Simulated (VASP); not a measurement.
A run of VASP 6.6.1:

Contents of INCAR:

```
GGA = PE
PREC = Accurate
ENCUT = 400
EDIFF = 1E-5
ALGO = Normal
LREAL = False
LASPH = True
ISMEAR = 0
SIGMA = 0.03
ISYM = 0
LWAVE = False
LCHARG = False
IBRION = 0
SMASS = -2
POTIM = 1
NSW = 9
NELMIN = 4
KPAR = 2
```

Contents of KPOINTS:

```
Automatic mesh
0
Gamma
  8 8 8
  0 0 0
```

The input POSCAR:

```
GaN
1.0
    0.0000000000      2.1352350000      2.1352350000
    2.1352350000      0.0000000000      2.1352350000
    2.1352350000      2.1352350000      0.0000000000
Ga N
1 1
Direct
    0.0125354041     -0.0125354041     -0.0125354041
    0.4376022001      0.5623977999      0.5623977999

    0.0133830168   0.0000000000   0.0000000000
   -0.0666169832   0.0000000000   0.0000000000
```

Potentials or basis: VASP PAW PBE potentials, release 64 (Ga, N).

Launch:

```bash
$ cat potpaw_PBE.64/Ga/POTCAR potpaw_PBE.64/N/POTCAR > POTCAR
$ mpirun -np 2 vasp_std > vasp.out
```

Hardware: 2 MPI ranks on Intel(R) Xeon(R) 6975P-C (Granite Rapids) (shared host).

Q: Estimate the wall time of this run.

A: Wall time 21 s on 2 MPI ranks on Intel(R) Xeon(R) 6975P-C (Granite Rapids) (shared host), peak memory 0.18 GiB a rank. Counts: scf iterations 45, k points 260, ion steps 9.
